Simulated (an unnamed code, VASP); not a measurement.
# Cross-check of AlClO between VASP and the unnamed code, part 2 of 2

One calculation is typed for both programs; each brings its own data sets. How far apart do they land? Of the first pair: The two relaxations start from unlike cells of this crystal (the structure described is the unnamed code's start), so only their ends are compared.

VASP 6.6.1 and the unnamed code.

So far: Set-up; VASP: relaxation of cell and atoms, PBEsol with D3(BJ).

## 3. The unnamed code: relaxation of cell and atoms, PBEsol with D3(BJ)

Level of this step: the unnamed code beside VASP: Kohn-Sham DFT, plane waves, PBEsol with D3(BJ) (unnamed code).

The unnamed code runs on its default PAW (the set named soft_2) files.

Its own start cell and the same functional, mesh and smearing now go to the unnamed code.

Contents of input.yaml:

```yaml
crystal:
  lattice:
    - [3.61, 0.0, 0.0]
    - [0.0, 3.62, 0.0]
    - [0.0, 0.0, 7.67]
  atoms:
    - { symbol: Al, position: [0.0, 0.5, 0.07] }
    - { symbol: Al, position: [0.5, 0.0, 0.93] }
    - { symbol: Cl, position: [0.5, 0.5, 0.3] }
    - { symbol: Cl, position: [0.0, 0.0, 0.7] }
    - { symbol: O, position: [0.5, 0.5, 0.94] }
    - { symbol: O, position: [0.0, 0.0, 0.06] }
kpoints:
  mp_grid: { grid: [6, 6, 4] }
hamiltonian:
  xc: pbesol
  dispersion: d3bj
scf:
  occupations: { method: gaussian, width: 0.02 }
output:
  forces: true
  stress: true
  eigenvalues: true
basis:
  ecutwfc: 420.0
relax:
  adjacent_minimum: "off"
  f_tol: 0.005
  max_steps: 60
  cell: { stress_tol: 0.03 }
```

On the command line:

```
$ dft run input.yaml --threads 4 --pin off --max-ram 16384MiB --backend cpu --events-out ev --progress --plain --runs-dir out
```

Numbers of over 12 decimals in the logs are rounded to 6 here.

Output:

```text
Engine: dft, aarch64-unknown-linux-gnu
Pseudopotentials: kind: paw
Pseudopotential: Al, paw, valence charge 3, recommended cutoff 420 eV (normal), Al.paw
Pseudopotential: Cl, paw, valence charge 7, recommended cutoff 420 eV (normal), Cl.paw
Pseudopotential: O, paw, valence charge 6, recommended cutoff 420 eV (normal), O.paw
Functional definition: PBEsol
  exchange = pbesol_x
  correlation = pbesol_c
Crystal: 6 atoms, lattice volume = 100.233 Å³
Basis set: ecut = 420 eV, 1945 PW (Γ), exchange–correlation on 50×50×108 points (8 copies of the dense FFT grid, shifted against one another)
Bands: 22, of which v1, the nominal top of the filled ones, is band 16 counted from 1 (15 counted from 0)
Symmetry: 8 space group operations
Space group: Pmmn (ITA 59), of the structure as read, at distance tolerance 4.6e-5 Å
k-points: 48 of 144
Non-local potential: Al, projectors of the file, l = 0: 2, l = 1: 2, l = 2: 1
Non-local potential: Cl, projectors of the file, l = 0: 2, l = 1: 2, l = 2: 2
Non-local potential: O, projectors of the file, l = 0: 2, l = 1: 2, l = 2: 1
PAW form: soft (Blöchl's): semilocal exchange-correlation on the pseudo side does not see the compensation charge
PAW frozen core: Al, regenerated for the run's functional, and the local potential with it (the file was generated under x = pbe(κ = 0.804, μ = 0.219515), c = pbe(β = 0.066725))
PAW frozen core: Cl, regenerated for the run's functional, and the local potential with it (the file was generated under x = pbe(κ = 0.804, μ = 0.219515), c = pbe(β = 0.066725))
PAW frozen core: O, regenerated for the run's functional, and the local potential with it (the file was generated under x = pbe(κ = 0.804, μ = 0.219515), c = pbe(β = 0.066725))
PAW one-centre angular grid: Al, 110 points (default); XC on 64 Gauss nodes
PAW one-centre angular grid: Cl, 110 points (default); XC on 64 Gauss nodes
PAW one-centre angular grid: O, 110 points (default); XC on 64 Gauss nodes
Initial density: superposition of atomic densities (neutral atoms: chi_scale 0, normalization atom), corrected by the library's trained network
Initial wavefunctions: pseudopotential atomic-orbital guess
Functional: x = pbesol(κ = 0.804, μ = 0.123457), c = pbesol(β = 0.046)
SCF iter   1: F=—  HF=-4300.793541 eV  |F-HF|=—  |Δ(HF+E_count)|=         —  Δρ=8.70e-3  dr2=7.15e-2  ethr=1.77e-3  ⟨swp⟩=8.1  Hψ=6513  notcnv=0
preconditioner: auto → none  [insulator: Δε(μ)=3.320 eV  Ē_g=13.588 eV  σ=0.020 eV  W_gap=1.00  n_scr=16 (ndim 8)  ℏωp=21.0 eV  f_vac=0.102  D(μ)=0.00/eV (n_scr^D=0)  ε∞_Penn≈3.4]
SCF iter   2: F=—  HF=-4300.774900 eV  |F-HF|=—  |Δ(HF+E_count)|=   1.86e-2  Δρ=3.45e-3  dr2=7.74e-3  ethr=2.23e-4  ⟨swp⟩=2.3  Hψ=2374  notcnv=0  defer=90
SCF iter   3: F=—  HF=-4300.772903 eV  |F-HF|=—  |Δ(HF+E_count)|=   2.00e-3  Δρ=9.30e-4  dr2=5.00e-4  ethr=2.42e-5  ⟨swp⟩=2.0  Hψ=1884  notcnv=0  defer=90
SCF iter   4: F=—  HF=-4300.772994 eV  |F-HF|=—  |Δ(HF+E_count)|=   9.13e-5  Δρ=4.08e-4  dr2=1.26e-4  ethr=1.56e-6  ⟨swp⟩=2.1  Hψ=1555  notcnv=0  defer=90
SCF iter   5: F=—  HF=-4300.773013 eV  |F-HF|=—  |Δ(HF+E_count)|=   1.89e-5  Δρ=1.14e-4  dr2=3.30e-5  ethr=3.95e-7  ⟨swp⟩=2.6  Hψ=1611  notcnv=0  defer=90
SCF iter   6: F=—  HF=-4300.773006 eV  |F-HF|=—  |Δ(HF+E_count)|=   6.47e-6  Δρ=2.37e-5  dr2=4.65e-7  ethr=1.03e-7  ⟨swp⟩=2.0  Hψ=1212  notcnv=0  defer=90
SCF iter   7: F=-4300.773006 eV  HF=-4300.773006 eV  |F-HF|=2.33e-8  |Δ(HF+E_count)|=   2.32e-7  Δρ=4.56e-6  dr2=3.92e-8  ethr=3.13e-10  ⟨swp⟩=10.7  Hψ=5513  notcnv=0
SCF 1 converged in 7 iterations: F = -4300.773006 eV  dr2 = 3.92e-8
  greatest PAW one-centre occupation: 0.906 electrons in one spin orbital (limit 2), on the Cl atom at site 3 (counted from 0), in its partial waves of l = 0
relax step   1: F+E_penalty+E_count = -4300.77300646 eV  Δ(F+E_penalty+E_count) = +0.000e0 eV  max|allowed force component| = 2.733e0 eV/Å  Δτ_max = 0.0000 Å  P = -6.189 GPa  Ω = 100.233 Å³  (7 SCF iters, dr2 threshold 1.00e-7 eV, accepted)
[...]
relax step  10: F+E_penalty+E_count = -4302.71726699 eV  Δ(F+E_penalty+E_count) = -9.792e-4 eV  max|allowed force component| = 7.098e-3 eV/Å  Δτ_max = 0.0081 Å  P = +0.005 GPa  Ω = 86.047 Å³  energy of the carried Pulay correction = +7.711e-4 eV  (5 SCF iters, dr2 threshold 1.91e-7 eV, accepted)
[...]
relax step  11: F+E_penalty+E_count = -4302.71723917 eV  Δ(F+E_penalty+E_count) = +2.783e-5 eV  max|allowed force component| = 3.114e-3 eV/Å  Δτ_max = 0.0006 Å  P = -0.000 GPa  Ω = 86.064 Å³  energy of the carried Pulay correction = +7.388e-4 eV  (5 SCF iters, dr2 threshold 3.15e-9 eV, accepted)
[...]
relax step  12: F+E_penalty+E_count = -4302.71654308 eV  Δ(F+E_penalty+E_count) = +6.961e-4 eV  max|allowed force component| = 3.087e-3 eV/Å  Δτ_max = 0.0000 Å  P = -0.013 GPa  Ω = 86.064 Å³  stress off target by 2.01e-2 GPa  SCF on the basis re-selected at this cell (its energy is not comparable with the rows above)  (6 SCF iters)
basis re-selected at this cell: Δ(F+E_penalty+E_count) = +6.961e-4 eV, ΔP = -0.013 GPa vs the last step (what re-selecting the basis moved, of the pressure what is left beyond the Pulay correction that the steps carried, after the strain that the cell walked since its last selection, with what the two solves' SCF thresholds leave and, on support functions, any second-order correction that the steps lacked; it is no m [...]
SCF converged after 6 iterations
Free energy (F): -4302.716543 eV
Harris-Foulkes:  -4302.716543 eV  (|F-HF|=9.09e-13)
Internal energy: -4302.716543 eV  (E = F + TS)
E sigma→0 (E₀):  -4302.716543 eV
Fermi energy:    7.065747 eV
--- Per-component energies (eV) ---
  E_band       = -53.584318
  E_kinetic    = 733.415701
  E_local      = -1613.545584  (includes V_loc(G=0)·N_el)
  E_nonlocal   = 172.814339
  E_hartree    = 611.290568
  E_xc         = -441.212304
  E_vxc        = -494.512229  (∫ρ·V_xc dr)
  E_paw        = -2498.710681  (= ΣΔE_a)
  E_vpaw       = -74.342838  (= ΣTr[D̂ρ^β])
  E_aug_tail   = 0.005178  (compensation charges beyond the density's cutoff)
  E_ewald      = -1265.986007
  E_disp       = -1.053472  (pairwise vdW)
  E_core_change = 0.265718  (= ΣΔE_core)
  E_smearing   = -0.000000  (= −TS)
  E_closure    = 0.000000  (closes the sum)
  Σ components = -4302.716543   (vs F -4302.716543, Δ=0.00e0)
--- Forces (eV/Å), atoms counted from 1 ---
  atom   1  Al     0.00000000    -0.00000000    -0.00093972
  atom   2  Al    -0.00000000     0.00000000     0.00093972
  atom   3  Cl    -0.00000000     0.00000000    -0.00016163
  atom   4  Cl     0.00000000    -0.00000000     0.00016163
  atom   5  O     -0.00000000     0.00000000    -0.00308750
  atom   6  O      0.00000000    -0.00000000     0.00308750
  max |Σ_I F_I| component: 0.00e0 eV/Å
--- Stress (GPa, compression-positive) ---
       -0.012956       0.000000       0.000000
        0.000000      -0.005959       0.000000
        0.000000       0.000000      -0.020087
  P = ⅓ Tr σ = -0.0130 GPa (-0.130 kbar)
--- Band table (eV; the first three rows and the last of 48) ---
  k-point 0: bands = [... 12 lower, 3.8181, 3.8466, 3.9068, 3.9986, 9.9865, 11.1197, 11.8695, 12.9955, ... 2 higher]
  k-point 1: bands = [... 12 lower, 3.4950, 3.8230, 3.8849, 4.0133, 10.3548, 11.1502, 12.0089, 12.7975, ... 2 higher]
  k-point 2: bands = [... 12 lower, 3.5469, 3.8270, 3.8569, 4.0280, 10.9107, 11.1096, 12.0059, 12.5798, ... 2 higher]
  k-point 47: bands = [... 12 lower, 3.0172, 3.0172, 3.2963, 3.2963, 11.1865, 11.1865, 12.0448, 12.0448, ... 2 higher]
--- Relaxed structure (10 steps of the walk, 10 accepted, 2 SCFs on fresh bases) ---
  F+E_penalty+E_count = -4302.71654308 eV   max|allowed force component| = 3.087e-3 eV/Å   (the final SCF, on the basis selected at the relaxed cell)
  cell:  # Å, volume = 86.0636 Å³
    - [3.122329, 0, 0]
    - [0, 3.620554, -1.4581179935177393e-18]
    - [0, -3.08943784814394e-18, 7.613171]
  atoms:
    - { symbol: Al, position: [0, 0.5, 0.107996] }
    - { symbol: Al, position: [0.5, -4.4689392513031e-18, 0.892004] }
    - { symbol: Cl, position: [0.5, 0.5, 0.327296] }
    - { symbol: Cl, position: [0, -3.210473443350248e-18, 0.672704] }
    - { symbol: O, position: [0.5, 0.5, 0.948564] }
    - { symbol: O, position: [0, -1.0072648744009942e-18, 0.051436] }
```

It took 23 s on 4 threads of Arm Neoverse V1, shared host; peak memory 0.45 GiB.

## 4. Comparison

Known differences besides the potentials themselves: the cutoff is 420 eV in the unnamed code and 600 eV in VASP; the unnamed code makes its cores anew for this functional, VASP keeps those of its PBE data sets; the unnamed code adds a Pulay correction to the stress that steers its cell, VASP none. Total energies have different zeros and are not compared.

Both answers:

```csv
quantity,unnamed code,VASP,difference
volume (Å³),86.06,85.72,+0.40 %
"edge a after relaxation, in the typed setting (Å)",3.122,3.121,+0.04 %
"edge b after relaxation, in the typed setting (Å)",3.621,3.620,+0.02 %
"edge c after relaxation, in the typed setting (Å)",7.613,7.587,+0.35 %
```

## 5. VASP: relaxation of cell and atoms, PBE

The relaxed volume is the usual yardstick between codes: in a stiff, nearly cubic crystal its relative difference is about their pressure difference at one cell divided by the bulk modulus.

Contents of INCAR:

```
SYSTEM = AlClO
PREC = Accurate
ENCUT = 600
EDIFF = 1E-07
NELM = 120
ISMEAR = 0
SIGMA = 0.02
LREAL = .FALSE.
ALGO = Normal
GGA = PE
NBANDS = 22
LORBIT = 11
LWAVE = .FALSE.
LCHARG = .FALSE.
ISIF = 3
IBRION = 2
NSW = 80
EDIFFG = -0.005
LASPH = .TRUE.
GGA_COMPAT = .FALSE.
NELMIN = 4
EFERMI = MIDGAP
KPAR = 2
```

Contents of POSCAR:

```
AlClO
1.0
    3.6100000000      0.0000000000      0.0000000000
    0.0000000000      3.6200000000      0.0000000000
    0.0000000000      0.0000000000      7.6700000000
Al Cl O
2 2 2
Direct
    0.0000000000      0.5000000000      0.0700000000
    0.5000000000      0.0000000000      0.9300000000
    0.5000000000      0.5000000000      0.3000000000
    0.0000000000      0.0000000000      0.7000000000
    0.5000000000      0.5000000000      0.9400000000
    0.0000000000      0.0000000000      0.0600000000
```

Contents of KPOINTS:

```
Automatic mesh
0
Gamma
6 6 4
0 0 0
```

Potentials, in the order of the species: Al, Cl and O (PBE family, release 64).

On the command line:

```
$ mpirun -np 2 vasp_std
```

Output:

```text
[banner, memory and clock lines left out]
running    2 mpi-ranks, on    1 nodes
[...]
LDA part: xc-table for (Slater+PW92), standard interpolation
 POSCAR, INCAR and KPOINTS ok, starting setup
[...]
entering main loop
       N       E                     dE             d eps       ncg     rms          rms(c)
DAV:   1     0.195941056494E+03    0.19594E+03   -0.15810E+04  2112   0.142E+03
DAV:   2    -0.221845857374E+02   -0.21813E+03   -0.20887E+03  2892   0.269E+02
DAV:   3    -0.367182048934E+02   -0.14534E+02   -0.14451E+02  2670   0.763E+01
DAV:   4    -0.369287801035E+02   -0.21058E+00   -0.21036E+00  2628   0.104E+01
[...]
DAV:  13    -0.334163961192E+02   -0.35223E-05   -0.50035E-06  2796   0.166E-02    0.864E-03
DAV:  14    -0.334163948671E+02    0.12521E-05   -0.22022E-06  2698   0.121E-02    0.156E-03
DAV:  15    -0.334163949150E+02   -0.47895E-07   -0.42726E-07  2568   0.418E-03
   1 F= -.33416395E+02 E0= -.33416395E+02  d E =-.334164E+02
[... from here on, the cycles between the ionic steps are left out ...]
   2 F= -.34644888E+02 E0= -.34644888E+02  d E =-.122849E+01
   3 F= -.34802425E+02 E0= -.34802425E+02  d E =-.138603E+01
  20 F= -.35198598E+02 E0= -.35198598E+02  d E =-.195251E-02
  21 F= -.35199594E+02 E0= -.35199594E+02  d E =-.294931E-02
  22 F= -.35199687E+02 E0= -.35199687E+02  d E =-.304154E-02
  23 F= -.35199991E+02 E0= -.35199991E+02  d E =-.304854E-03
  24 F= -.35200016E+02 E0= -.35200016E+02  d E =-.329175E-03
  25 F= -.35200017E+02 E0= -.35200017E+02  d E =-.330273E-03
  26 F= -.35200072E+02 E0= -.35200072E+02  d E =-.549458E-04
  27 F= -.35200088E+02 E0= -.35200088E+02  d E =-.711192E-04
  28 F= -.35200102E+02 E0= -.35200102E+02  d E =-.136559E-04
 trial-energy change:   -0.000014  1 .order   -0.000013   -0.000031    0.000004
 step:   0.7000(harm=  0.7000)  dis= 0.00051  next Energy=   -35.200102 (dE=-0.137E-04)
 reached required accuracy - stopping structural energy minimisation
```

Hardware: 2 MPI ranks of Intel Xeon Platinum 8375C at 2.90GHz (Ice Lake), shared host.

From OUTCAR (step 5):

```text
  Total       -0.0086431     -0.0112800     -0.0101599      0.0000000      0.0000000      0.0000000
  in kB       -0.1393978     -0.1819268     -0.1638604      0.0000000      0.0000000      0.0000000
  external PRESSURE =      -0.1617283 kB  Pullay stress =       0.0000000 kB

 POSITION                                       TOTAL-FORCE (eV/Angst)
 -----------------------------------------------------------------------------------
      0.00000      1.83007      0.83169         0.000000      0.000000     -0.000027
      1.58513      0.00000      7.72946         0.000000      0.000000      0.000027
      1.58513      1.83007      2.51737         0.000000      0.000000     -0.003258
      0.00000      0.00000      6.04379         0.000000      0.000000      0.003258
      1.58513      1.83007      8.17316         0.000000      0.000000      0.002357
      0.00000      0.00000      0.38800         0.000000      0.000000     -0.002357
 -----------------------------------------------------------------------------------
    total drift:                                0.000000      0.000000      0.000000

  FREE ENERGIE OF THE ION-ELECTRON SYSTEM (eV)
  ---------------------------------------------------
  free  energy   TOTEN  =       -35.2001016554 eV

  energy  without entropy=      -35.2001016554  energy(sigma->0) =      -35.20010166

[... 2 parts as in an earlier step ...]

[... 2 further parts left out ...]
[key lines of the parts left out:]
E-fermi :   4.3406
```

## 6. The unnamed code: relaxation of cell and atoms, PBE

The same cell, functional, mesh and smearing now go to the unnamed code.

The cell is taken from a series of runs on this material, whose earlier steps may have relaxed, scaled, displaced or heated it; both programs get it as it stands.

input.yaml, as its differences from that of step 3:

```diff
@@ -15,4 +15,3 @@
 hamiltonian:
-  xc: pbesol
-  dispersion: d3bj
+  xc: pbe
 scf:
@@ -23,2 +22,6 @@
   eigenvalues: true
+  write_density: true
+  write_potential: true
+  elf: true
+  volumetric_format: npy
 basis:
```

On the command line:

```
$ dft run input.yaml --threads 4 --pin off --max-ram 16384MiB --backend cpu --events-out ev --progress --plain --runs-dir out
```

Output:

```text
[...]
Crystal: 6 atoms, lattice volume = 100.233 Å³
Basis set: ecut = 420 eV, 1945 PW (Γ), exchange–correlation on 50×50×108 points (8 copies of the dense FFT grid, shifted against one another)
Bands: 22, of which v1, the nominal top of the filled ones, is band 16 counted from 1 (15 counted from 0)
Symmetry: 8 space group operations
[...]
k-points: 48 of 144
[...]
- [3.172003, 0, 0]
    - [0, 3.662358, 3.28668490465891e-17]
    - [0, 6.963777132246918e-17, 8.834736]
  atoms:
    - { symbol: Al, position: [0, 0.500000, 0.094043] }
    - { symbol: Al, position: [0.5, -2.827901193062183e-18, 0.905957] }
    - { symbol: Cl, position: [0.5, 0.500000, 0.285086] }
    - { symbol: Cl, position: [0, 1.754121069494114e-18, 0.714914] }
    - { symbol: O, position: [0.5, 0.500000, 0.956214] }
    - { symbol: O, position: [0, -1.9070674251564115e-18, 0.043786] }
[key lines of the parts left out:]
SCF converged after 5 iterations
Free energy (F): -4377.960459 eV
Fermi energy:    5.056567 eV
P = ⅓ Tr σ = 0.0104 GPa (0.104 kbar)
```

The job ended after 52 s (4 threads of Arm Neoverse V1, shared host; peak memory 0.45 GiB).

## 7. Comparison

Compared:

```csv
quantity,unnamed code,VASP,difference
volume (Å³),102.63,99.34,+3.32 %
"edge a after relaxation, in the typed setting (Å)",3.172,3.170,+0.05 %
"edge b after relaxation, in the typed setting (Å)",3.662,3.660,+0.06 %
"edge c after relaxation, in the typed setting (Å)",8.835,8.561,+3.19 %
```

## 8. Results

```json
{
  "difference in volume (relaxation of cell and atoms, PBEsol with D3(BJ))": "0.40 %",
  "difference in volume (relaxation of cell and atoms, PBE)": "3.3 %"
}
```

In words: The difference in volume is 3.3 % (relaxation of cell and atoms, PBE), beyond the 1.2 % picked in this series as the mark of a large difference, as far as the stopping tolerances let one tell. What causes the difference of the relaxation of cell and atoms, PBE pair stays open here. How closely two codes agree says nothing of how well the functional describes the real material.

[Lines on the potential files, build, host, timing and source positions are cut from VASP's logs without a mark.]

[Logs are printed without paths, hosts, clocks, repeated set-up lines and the standing remarks that a program may print on its own settings, such as how far it seeks lower states.]

[Hosts, paths, dates, database ids (printed as entryN), source tags and the programs' standing remarks are cut or masked in the printed files.]

[VASP runs that did not converge can be left out without a line of their own.]
